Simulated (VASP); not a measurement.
# ScCl (R-3m) in VASP: single point with r2SCAN

Aim: the single point of ScCl with r2SCAN.

Program: VASP 6.6.1. These are calculated values, not measurements. Logs are shortened: lines on timing, memory, paths and dates and some standing lists are left out, and cuts for length are marked.

### 1 The cell of the first run

Symmetry: R-3m, No. 166, trigonal system. The conventional cell has a = 3.473 Å, b = 3.473 Å, c = 26.710 Å, α = 90.00°, β = 90.00°, γ = 120.00°. Sc (site symmetry 3m) has 3 Cl at 2.59 Å and 9 Sc at 3.21 to 3.47 Å within 3.5 Å. Cl (site symmetry 3m) has 3 Sc at 2.59 Å and 6 Cl at 3.47 Å within 3.5 Å.

### 2 Single point, r2SCAN

POSCAR reads:

```
ScCl
1.0
    1.7365008168      1.0025692140      8.9033300000
   -1.7365008168      1.0025692140      8.9033300000
    0.0000000000     -2.0051384281      8.9033300000
Sc Cl
2 2
Direct
    0.2137000000      0.2137000000      0.2137000000
    0.7863000000      0.7863000000      0.7863000000
    0.3914000000      0.3914000000      0.3914000000
    0.6086000000      0.6086000000      0.6086000000
```

INCAR.step1 reads:

```
PREC     = Accurate       # precision mode
ENCUT    = 520            # plane-wave cutoff, eV
ISMEAR   = 0              # smearing method
SIGMA    = 0.1            # smearing width, eV
LREAL    = F              # projectors in reciprocal space
LASPH    = T              # aspherical terms in the spheres
NELM     = 100            # most SCF steps
NBANDS   = 26             # bands
GGA      = PE             # functional
ALGO     = Normal         # electronic algorithm
EDIFF    = 1E-4           # SCF threshold, eV
LWAVE    = T              # write WAVECAR
LCHARG   = F              # write CHGCAR
```

INCAR.step2 reads:

```
PREC     = Accurate       # precision mode
ENCUT    = 520            # plane-wave cutoff, eV
EDIFF    = 1E-6           # SCF threshold, eV
ISMEAR   = 0              # smearing method
SIGMA    = 0.1            # smearing width, eV
LREAL    = F              # projectors in reciprocal space
LASPH    = T              # aspherical terms in the spheres
NELM     = 100            # most SCF steps
ALGO     = Normal         # electronic algorithm
ISIF     = 2              # what is computed and relaxed
LWAVE    = F              # write WAVECAR
LCHARG   = F              # write CHGCAR
METAGGA  = R2SCAN         # meta-GGA
LMIXTAU  = T            
NBANDS   = 26             # bands
ISTART   = 1
```

KPOINTS reads:

```
regular mesh
0
Gamma
  6 6 6
```

Potentials or basis: VASP PAW PBE potentials, release 64 (Sc_sv, Cl).

Command:

```sh
$ cat potpaw_PBE.64/Sc_sv/POTCAR potpaw_PBE.64/Cl/POTCAR > POTCAR
$ cp INCAR.step1 INCAR
$ mpirun -np 1 vasp_std > vasp.out
$ cp INCAR.step2 INCAR
$ mpirun -np 1 vasp_std > vasp.out
```

OUTCAR:

```text
PREC = Accurate
   ENCUT = 520
   EDIFF = 1E-6
   ISMEAR = 0
   LREAL = F
   LASPH = T
   NELM = 100
   ISIF = 2
   METAGGA = R2SCAN
   ISTART = 1

 ion  position               nearest neighbor table
   1  0.214  0.214  0.214-   4 2.59   4 2.59   4 2.59   2 3.21   2 3.21   2 3.21
   2  0.786  0.786  0.786-   3 2.59   3 2.59   3 2.59   1 3.21   1 3.21   1 3.21
   3  0.391  0.391  0.391-   2 2.59   2 2.59   2 2.59
   4  0.609  0.609  0.609-   1 2.59   1 2.59   1 2.59

  LATTYP: Found a trigonal (rhomboedric) cell.
 ALAT       =     9.1263281337
 COS(alpha) =     0.9275917885

  Lattice vectors:

 A1 = (   1.7365008168,   1.0025692140,   8.9033300000)
 A2 = (  -1.7365008168,   1.0025692140,   8.9033300000)
 A3 = (   0.0000000000,  -2.0051384281,   8.9033300000)

Analysis of symmetry for initial positions (statically):
=====================================================================
 Subroutine PRICEL returns:
 Original cell was already a primitive cell.

 Routine SETGRP: Setting up the symmetry group for a
 trigonal (rhombohedral) supercell.

 Subroutine GETGRP returns: Found 12 space group operations
 (whereof 12 operations were pure point group operations)
 out of a pool of 12 trial point group operations.

The static configuration has the point symmetry D_3d.

Analysis of symmetry for dynamics (positions and initial velocities):
=====================================================================
 Subroutine PRICEL returns:
 Original cell was already a primitive cell.

 Routine SETGRP: Setting up the symmetry group for a
 trigonal (rhombohedral) supercell.

 Subroutine GETGRP returns: Found 12 space group operations
 (whereof 12 operations were pure point group operations)
 out of a pool of 12 trial point group operations.

The dynamic configuration has the point symmetry D_3d.

 Subroutine INISYM returns: Found 12 space group operations
 (whereof 12 operations are pure point group operations),
 and found     1 'primitive' translations

----------------------------------------------------------------------------------------

                                     Primitive cell

  volume of cell :      93.0022

  direct lattice vectors                    reciprocal lattice vectors
     1.736500817  1.002569214  8.903330000     0.287935367  0.166239562  0.037439175
    -1.736500817  1.002569214  8.903330000    -0.287935367  0.166239562  0.037439175
     0.000000000 -2.005138428  8.903330000     0.000000000 -0.332479123  0.037439175

  length of vectors
     9.126328134  9.126328134  9.126328134     0.334580423  0.334580423  0.334580423

  position of ions in fractional coordinates (direct lattice)
     0.213700000  0.213700000  0.213700000
     0.786300000  0.786300000  0.786300000
     0.391400000  0.391400000  0.391400000
     0.608600000  0.608600000  0.608600000

  ion indices of the primitive-cell ions
   primitive index   ion index
                 1           1
                 2           2
                 3           3
                 4           4

----------------------------------------------------------------------------------------

 KPOINTS: regular mesh

Automatic generation of k-mesh.
 Grid dimensions read from file:
 generate k-points for:    6    6    6

 Generating k-lattice:

  Cartesian coordinates                     Fractional coordinates (reciprocal lattice)
     0.047989228  0.027706594  0.006239863     0.166666667  0.000000000  0.000000000
    -0.047989228  0.027706594  0.006239863     0.000000000  0.166666667  0.000000000
     0.000000000 -0.055413187  0.006239863     0.000000000  0.000000000  0.166666667

  Length of vectors
     0.055763404  0.055763404  0.055763404

  Shift w.r.t. Gamma in fractional coordinates (k-lattice)
     0.000000000  0.000000000  0.000000000

 Subroutine IBZKPT returns following result:
 ===========================================

 Found     32 irreducible k-points:

 Following reciprocal coordinates:
            Coordinates               Weight
  0.000000  0.000000  0.000000      1.000000
  0.166667  0.000000 -0.000000      6.000000
  0.333333  0.000000 -0.000000      6.000000
  0.500000 -0.000000 -0.000000      3.000000
  0.166667  0.166667  0.000000      6.000000
  0.333333  0.166667  0.000000     12.000000
[... 16 lines left out ...]
  0.500000  0.500000  0.166667      6.000000
 -0.333333  0.500000  0.166667     12.000000
 [... further k-points ...]
   k-points           NKPTS =     32   k-points in BZ     NKDIM =     32   number of bands    NBANDS=     26
   number of dos      NEDOS =    301   number of ions     NIONS =      4
   total plane-waves  NPLWV = 343000
   dimension x,y,z NGX =    70 NGY =   70 NGZ =   70
   dimension x,y,z NGXF=   140 NGYF=  140 NGZF=  140
   ions per type =               2   2
   NGX,Y,Z   is equivalent  to a cutoff of  12.75, 12.75, 12.75 a.u.
   NGXF,Y,Z  is equivalent  to a cutoff of  25.50, 25.50, 25.50 a.u.
 SYSTEM =  unknown system
   PREC   = accura    normal or accurate (medium, high low for compatibility)
   ISTART =      1    job   : 0-new  1-cont  2-samecut
   ICHARG =      0    charge: 1-file 2-atom 10-const
   ISPIN  =      1    spin polarized calculation?
   LNONCOLLINEAR =      F non collinear calculations
   LSORBIT =      F    spin-orbit coupling
   LASPH  =      T    aspherical Exc in radial PAW
   ENCUT  =  520.0 eV  38.22 Ry    6.18 a.u.  16.97 16.97 16.97*2*pi/ulx,y,z
   NELM   =    100;   NELMIN=  2; NELMDL=  0     # of ELM steps
   EDIFF  = 0.1E-05   stopping-criterion for ELM
   LREAL  =      F    real-space projection
   EDIFFG = 0.1E-04   stopping-criterion for IOM
   NSW    =      0    number of steps for IOM
   IBRION =     -1    ionic relax: 0-MD 1-quasi-New 2-CG
   NFREE  =      0    steps in history (QN), initial steepest desc. (CG)
   ISIF   =      2    stress and relaxation
   ISYM   =      2    0-nonsym 1-usesym 2-fastsym
   POTIM  = 0.5000    time-step for ionic-motion
   TEBEG  =    0.0;   TEEND  =   0.0 temperature during run
   PSTRESS=    0.0 pullay stress
   NELECT =      36.0000    total number of electrons
   NUPDOWN=      -1.0000    fix difference up-down
   EMIN   =  10.00;   EMAX   =-10.00  energy-range for DOS
   EFERMI =   0.00;   METHOD = LEGACY
   ISMEAR =     0;   SIGMA  =   0.10  broadening in eV -4-tet -1-fermi 0-gaus
   EFERMI_NEDOS =   21; number of points for ismear=-14 and -15
   IALGO  =     38    algorithm
   IMIX   =      4    mixing-type and parameters
     AMIX     =   0.40;   BMIX     =  1.00
     AMIX_MAG =   1.60;   BMIX_MAG =  1.00
  volume/ion in A,a.u.               =      23.25       156.90
  Fermi-wavevector in a.u.,A,eV,Ry     =   1.193103  2.254638 19.367825  1.423495
  Thomas-Fermi vector in A             =   2.329125
   LORBIT       =      0    0 simple, 1 ext, 2 COOP (PROOUT), +10 PAW based schemes
   METAGGA = R2SCAN    functional components
   LHFCALC =     F    Hartree Fock is set to
   AEXX    =    0.0000 exact exchange contribution
   IVDW    =     0    specifies the selected vdW correction
   LEPSILON=     F    determine dielectric tensor
   LRPA    =     F    only Hartree local field effects (RPA)
 non-spin polarized calculation
 Gauss-broadening in eV      SIGMA  =   0.10
  energy-cutoff  :      520.00
  volume of cell :       93.00
 maximum number of plane-waves:      2527
 NGX is ok and might be reduce to    70
   NGX = 33   NGY = 33   NGZ = 33

 number of electron      35.9999998 magnetization

 Free energy of the ion-electron system (eV)
  ---------------------------------------------------
  ext. energy  EPLUGINS =         0.00000000
  ---------------------------------------------------
  free energy    TOTEN  =       -41.29659065 eV

  energy without entropy =      -41.24281303  energy(sigma->0) =      -41.26970184

 E-fermi :   3.8963     XC(G=0):  -9.9059

 val. band max:        3.8915332479   @ k =  -0.3333   0.5000   0.1667
 cond. band min:       3.8995996917   @ k =  -0.3333   0.3333   0.1667
 fundamental gap:      0.0080664438
 Fermi energy:         3.8963006074

 k-point     1 :       0.0000    0.0000    0.0000
  band No.  band energies     occupation
      1     -47.9614      2.00000
      2     -47.9257      2.00000
      3     -25.7077      2.00000
      4     -25.5452      2.00000
      5     -25.5452      2.00000
      6     -25.5058      2.00000
[... 18 lines left out ...]
     25       6.3783      0.00000
     26       7.2512      0.00000

 k-point     2 :       0.1667    0.0000   -0.0000
  band No.  band energies     occupation
      1     -47.9545      2.00000
      2     -47.9230      2.00000
      3     -25.6898      2.00000
      4     -25.6084      2.00000
      5     -25.5592      2.00000
      6     -25.5512      2.00000
[... 18 lines left out ...]
     25       6.6384      0.00000
     26       7.2756      0.00000

 k-point     3 :       0.3333    0.0000   -0.0000
  band No.  band energies     occupation
      1     -47.9394      2.00000
      2     -47.9189      2.00000
      3     -25.7046      2.00000
      4     -25.6939      2.00000
      5     -25.5910      2.00000
      6     -25.5858      2.00000
[... 18 lines left out ...]
     25       7.1094      0.00000
     26       7.5543      0.00000

 k-point     4 :       0.5000   -0.0000   -0.0000
  band No.  band energies     occupation
      1     -47.9302      2.00000
      2     -47.9184      2.00000
      3     -25.7494      2.00000
      4     -25.7304      2.00000
      5     -25.5987      2.00000
      6     -25.5606      2.00000
[... 18 lines left out ...]
     25       7.5773      0.00000
     26       7.6012      0.00000
[... 496 lines left out ...]
      1     -47.9302      2.00000
      2     -47.9184      2.00000
      3     -25.7244      2.00000
      4     -25.7070      2.00000
      5     -25.6319      2.00000
      6     -25.5778      2.00000
[... 18 lines left out ...]
     25       7.4718      0.00000
     26       7.7696      0.00000

 k-point    23 :       0.5000    0.5000    0.1667
  band No.  band energies     occupation
      1     -47.9394      2.00000
      2     -47.9189      2.00000
      3     -25.7046      2.00000
      4     -25.6939      2.00000
      5     -25.5909      2.00000
      6     -25.5858      2.00000
[... 18 lines left out ...]
     25       7.0936      0.00000
     26       7.5768      0.00000

 k-point    24 :      -0.3333    0.5000    0.1667
  band No.  band energies     occupation
      1     -47.9302      2.00000
      2     -47.9184      2.00000
      3     -25.7244      2.00000
      4     -25.7070      2.00000
      5     -25.6319      2.00000
      6     -25.5778      2.00000
[... 18 lines left out ...]
     25       7.4881      0.00000
     26       7.6496      0.00000

 [... further k-points ...]
[... 5 lines left out ...]
  --------------------------------------------------------------------------------------
  -------------------------------------------------------------------------------------
  Total        0.6953238      0.6953238     -0.0068409      0.0000000      0.0000000      0.0000000
  in kB       11.9785604     11.9785604     -0.1178499      0.0000000      0.0000000      0.0000000
  external PRESSURE =       7.9464236 kB  Pullay stress =       0.0000000 kB

 VOLUME and BASIS-vectors are now :
 -----------------------------------------------------------------------------
  energy-cutoff  :      520.00
  volume of cell :       93.00
      direct lattice vectors                 reciprocal lattice vectors
     1.736500817  1.002569214  8.903330000     0.287935367  0.166239562  0.037439175
    -1.736500817  1.002569214  8.903330000    -0.287935367  0.166239562  0.037439175
     0.000000000 -2.005138428  8.903330000     0.000000000 -0.332479123  0.037439175

 POSITION                                       TOTAL-FORCE (eV/Angst)
 -----------------------------------------------------------------------------------
      0.00000     -0.00000      5.70792         0.000000     -0.000000      0.383592
      0.00000     -0.00000     21.00207         0.000000      0.000000     -0.383592
      0.00000     -0.00000     10.45429         0.000000     -0.000000      0.234855
      0.00000     -0.00000     16.25570         0.000000      0.000000     -0.234855
 -----------------------------------------------------------------------------------
    total drift:                               -0.000000     -0.000000      0.000000

  FREE ENERGIE OF THE ION-ELECTRON SYSTEM (eV)
  ---------------------------------------------------
  free  energy   TOTEN  =       -41.2965906536 eV

  energy  without entropy=      -41.2428130310  energy(sigma->0) =      -41.26970184
```

Wall time 20 min (1 thread of Intel Xeon Platinum 8488C (Sapphire Rapids), shared host); peak memory 0.77 GiB.

What came out:

```
Free energy            : -41.2966 eV
Pressure               : 0.8 GPa
Largest force          : 0.384 eV/Å
Band gap on the k mesh : zero (bands 18 and 19 overlap by 0.41 eV)
```

Forces on the atoms (eV/Å):
```
Sc   0.000  0.000  0.384
Sc   0.000  0.000 -0.384
Cl   0.000  0.000  0.235
Cl   0.000  0.000 -0.235
```

Stress tensor (GPa, compression positive):
```
 1.20  0.00  0.00
 0.00  1.20  0.00
 0.00  0.00 -0.01
```

Levels at points of the mesh, in eV from the Fermi level:
```tsv
k point	band 14	band 15	band 16	band 17	band 18	band 19	band 20	band 21	band 22	band 23
(0.00, 0.00, 0.00)	-4.15	-4.06	-4.06	-2.40	0.26	1.63	1.63	1.80	2.03	2.03
(0.50, 0.00, 0.00)	-5.07	-4.70	-4.56	-0.58	-0.42	-0.07	1.21	2.17	3.38	3.46
(0.50, 0.50, 0.00)	-5.09	-4.71	-4.55	-0.64	-0.31	-0.16	1.28	2.13	3.37	3.46
(0.50, 0.50, 0.50)	-4.13	-4.08	-4.08	-1.99	-0.04	1.61	1.61	1.82	2.06	2.06
```

Caveat: the PAW data sets were made with another functional, which shifts forces and pressure a little.
